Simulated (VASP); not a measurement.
# CuSiO3 with PBEsol: from relaxation to properties, part 2 of 2

How well does PBEsol reproduce what experiment finds for CuSiO3? The cell is relaxed first, and properties follow on it. The start is a computed cell from the Materials Project.

VASP 6.6.1; PBEsol, no spin polarisation; plane waves and PAW (Si, Cu, O).

Still holding for the runs below: This run has no spin polarisation, although Cu can carry a moment. Oxides and halides of Cu are often magnetic insulators, and a metal at this level, without U or exact exchange, may be an artefact.

So far. Step 5 (Bands along the symmetry lines (PBEsol)): Of the bands kept, 2 cross the Fermi level on this path. Step 6 (Density of states (PBEsol)): The finer mesh and the other smearing move the Fermi level by -0.02 eV from the 3×8×5 run, a small shift, which tests the Fermi level alone. Of the states within 0.3 eV of the Fermi level, the largest shares in the PAW spheres are Cu d 63 % and O p 23 %. The relaxed cell has a, b, c = 8.914, 2.869, 4.695 Å (conventional setting).

## (7) Zone-centre phonons (PBEsol)

Zone-centre modes test whether the atoms sit at a minimum within this cell. IBRION = 8 takes the force constants from linear response, which needs tightly converged orbitals.

INCAR reads:

```
SYSTEM = CuSiO3
PREC = Accurate
ENCUT = 520
EDIFF = 1E-08
NELM = 100
ISMEAR = 1
SIGMA = 0.2
LREAL = .FALSE.
ALGO = Normal
GGA = PS
NBANDS = 43
LASPH = .TRUE.
LORBIT = 11
LWAVE = .FALSE.
LCHARG = .FALSE.
KPAR = 8
IBRION = 8
ISIF = 2
```

POSCAR reads:

```
CuSiO3
1.0
    8.9139591707      0.0000000000      0.0000000000
    0.0000000000      2.8688644792      0.0000000000
    0.0000000000      0.0000000000      4.6954731614
Si Cu O
2 2 6
Direct
    0.7500000000      0.5000000000      0.8870391530
    0.2500000000      0.5000000000      0.1129608470
    0.5000000000      0.0000000000      0.5000000000
    0.0000000000      0.0000000000      0.5000000000
    0.5967789842      0.5000000000      0.6936744412
    0.4032210158      0.5000000000      0.3063255588
    0.9032210158      0.5000000000      0.6936744412
    0.0967789842      0.5000000000      0.3063255588
    0.2500000000      0.0000000000      0.9310257324
    0.7500000000      0.0000000000      0.0689742676
```

KPOINTS reads:

```
Automatic mesh
0
Gamma
4 10 7
0 0 0
```

The projector-augmented-wave data sets are Si, Cu and O (PBE family, release 64).

Run with:

```bash
> mpirun -np 8 vasp_std
```

It took 27 min on 8 MPI ranks of AMD EPYC 9R45, shared host; peak memory 11 GiB.

Energies printed during the response cycles are not total energies of the cell.

Numbers from this step:

| Item | Value |
| --- | --- |
| bands | 43 |
| pressure of the cell | -0.09635 GPa |
| largest force of the cell | 0.03180 eV/Å |
| Fermi energy | 3.846 eV |

Modes at Γ, with each element's share of the kinetic energy:

```
mode  frequency (cm⁻¹)  symmetry  Si %  Cu %  O %
   1              -3.1  acoustic    18    49   33
   2              -1.2  acoustic    20    46   34
   3              -0.5  acoustic    20    46   34
   4              33.7        Bu     6    57   37
   5             115.2        Bg     8     0   92
   6             120.6        Au     0    74   26
   7             131.3        Bu     7    83   10
   8             169.8        Bg    58     0   42
   9             212.2        Ag    34     0   66
  10             212.9        Bg    17     0   83
  11             226.7        Bu     2    30   67
  12             239.1        Bu    44    32   23
  13             271.5        Bu     1    51   47
  14             298.7        Bu     3    55   42
  15             317.1        Ag    14     0   86
  16             338.1        Bu    16    13   70
  17             428.2        Bg     0     0  100
  18             469.3        Bg     9     0   91
  19             500.7        Bu    35    12   53
  20             518.8        Bg    41     0   59
  21             588.8        Au     0    26   74
  22             604.4        Bu     4    22   74
  23             672.4        Ag    31     0   69
  24             677.5        Bu    27     2   71
  25             866.2        Bg    32     0   68
  26             866.9        Bu    32     0   68
  27             867.9        Bu    38     0   62
  28             901.1        Bg    34     0   66
  29             905.3        Bu    27     1   72
  30             931.2        Ag    22     0   78
```

Displacements in mode 4 (33.7 cm⁻¹), the largest set to 1:
```
Si1 -0.47  0.00  0.00
Si2 -0.47  0.00  0.00
Cu3  0.23  0.00 -0.96
Cu4  0.23  0.00  0.96
O5   0.11  0.00 -0.87
O6   0.11  0.00 -0.87
O7   0.11  0.00  0.87
O8   0.11  0.00  0.87
O9  -1.00  0.00  0.00
O10 -1.00  0.00  0.00
```

Displacements in mode 7 (131.3 cm⁻¹), the largest set to 1:
```
Si1  0.00  0.00  0.48
Si2  0.00  0.00  0.48
Cu3  1.00  0.00 -0.47
Cu4 -1.00  0.00 -0.47
O5   0.24  0.00  0.22
O6   0.24  0.00  0.22
O7  -0.24  0.00  0.22
O8  -0.24  0.00  0.22
O9   0.00  0.00  0.59
O10  0.00  0.00  0.59
```

The three acoustic modes lie within 3.1 cm⁻¹ of zero, and all others are real. By the characters of their eigenvectors the optical modes sort into (cm⁻¹) Raman active: Bg 115, Bg 170, Ag 212, Bg 213, Ag 317, Bg 428, Bg 469, Bg 519, Ag 672, Bg 866 and more; infrared active: Bu 34, Bu 131, Bu 227, Bu 239, Bu 271, Bu 299, Bu 338, Bu 501, Bu 604, Bu 677 and more; silent: Au 121, Au 589. B labels carry no number here, since it depends on the setting of the axes. With a centre of inversion no mode is active in both.

## (8) Electric field gradients (PBEsol)

Field gradients probe how far the charge around each nucleus departs from cubic symmetry; LASPH keeps the non-spherical terms inside the spheres.

INCAR reads:

```
SYSTEM = CuSiO3
PREC = Accurate
ENCUT = 520
EDIFF = 1E-07
NELM = 100
ISMEAR = 0
SIGMA = 0.05
LREAL = .FALSE.
ALGO = Normal
GGA = PS
NBANDS = 43
LASPH = .TRUE.
LORBIT = 11
LWAVE = .FALSE.
LCHARG = .FALSE.
KPAR = 8
LEFG = .TRUE.
```

POSCAR is that of step 7.

KPOINTS reads:

```
Automatic mesh
0
Gamma
3 8 5
0 0 0
```

Run with:

```bash
> mpirun -np 8 vasp_std
```

It took 25 s on 8 MPI ranks; peak memory 2.5 GiB.

This step gave:

```yaml
scf_cycles: 17
irreducible_k_points: 30
free_energy_toten: -69.6047 eV
fermi_energy: 3.860 eV
pressure: 0.02300 GPa
```

Electric field gradients, by row:

```
atom  Vxx (V/Å²)  Vyy (V/Å²)  Vzz (V/Å²)  asymmetry
 Si1      -19.98      -1.863       21.84      0.829
 Si2      -19.98      -1.863       21.84      0.829
 Cu3       34.22       24.23      -58.46      0.171
 Cu4       34.22       24.23      -58.46      0.171
  O5       51.86       36.03      -87.88       0.18
  O6       51.86       36.03      -87.88       0.18
  O7       51.86       36.03      -87.88       0.18
  O8       51.86       36.03      -87.88       0.18
  O9      -71.31      -15.42       86.73      0.644
 O10      -71.31      -15.42       86.73      0.644
```

The largest gradient, -87.88 V/Å², sits on O5 and like sites; times the quadrupole moment of a nucleus that has one, it gives the coupling that NMR and NQR see.

## (9) Summary of results

```yaml
relaxed_volume: 12.01 Å³/atom
relaxed_conventional_cell_a_b_c: 8.914, 2.869, 4.695 Å
space_group_after_relaxing_within_0p02_a: Pmma (No. 51)
band_gap: none, a metal
dos_at_the_fermi_level: 5.58 states/eV/cell
highest_zone_centre_mode: 931 cm⁻¹
largest_field_gradient_vzz: -87.88 V/Å² on O5
```

With PBEsol, CuSiO3 relaxes to 12.01 Å³/atom in space group Pmma (held by the symmetry of the run) and comes out as a metal. Bands along the symmetry lines (PBEsol): Of the bands kept, 2 cross the Fermi level on this path. Zone-centre phonons (PBEsol): The highest mode in this list at Γ, 931.2 cm⁻¹, is mostly motion of O (78 % of the kinetic energy). The k-sampling is coarse for a metal, so the Fermi level, pressures and the shape of the cell carry errors. A metal found without U or exact exchange in such a compound may be an artefact of the functional and of the small cell. Magnetism was not tested. Modes at Γ alone can't show that the crystal is stable at other wave vectors. No search among competing phases was made, and a listed structure need not be the one stable at ambient conditions. All values are for a static lattice at zero temperature.

Comparison with the measured values:

| quantity | measured | PBEsol |
| --- | --- | --- |
| lattice constant a (Å) | 8.7735 | 8.914 (+1.6 %) |
| lattice constant b (Å) | 2.8334 | 2.869 (+1.3 %) |
| lattice constant c (Å) | 4.6357 | 4.695 (+1.3 %) |

Measured values from arxiv:0903.3901 (2009).

Verdict: The lattice constant a is off by +1.6 %. The lattice constant b is off by +1.3 %. The lattice constant c is off by +1.3 %. The magnetic state of these runs (no moments) need not be that of the sample, so the match is not graded. Zero-point motion and thermal expansion are not in the computed lattice constants.

[Lines on the potential files, build, host, timing and source positions are cut from VASP's logs without a mark.]

[Logs are printed without paths, hosts, clocks, repeated set-up lines and the standing remarks that a program may print on its own settings, such as how far it seeks lower states.]

[Hosts, paths, dates, database ids (printed as entryN), source tags and the programs' standing remarks are cut or masked in the printed files.]

[A measured line is paired with the nearest computed mode of its activity, which favours agreement.]

[In band tables of VASP the shares of atoms and orbitals are scaled to a sum of 1 inside the atoms' spheres.]
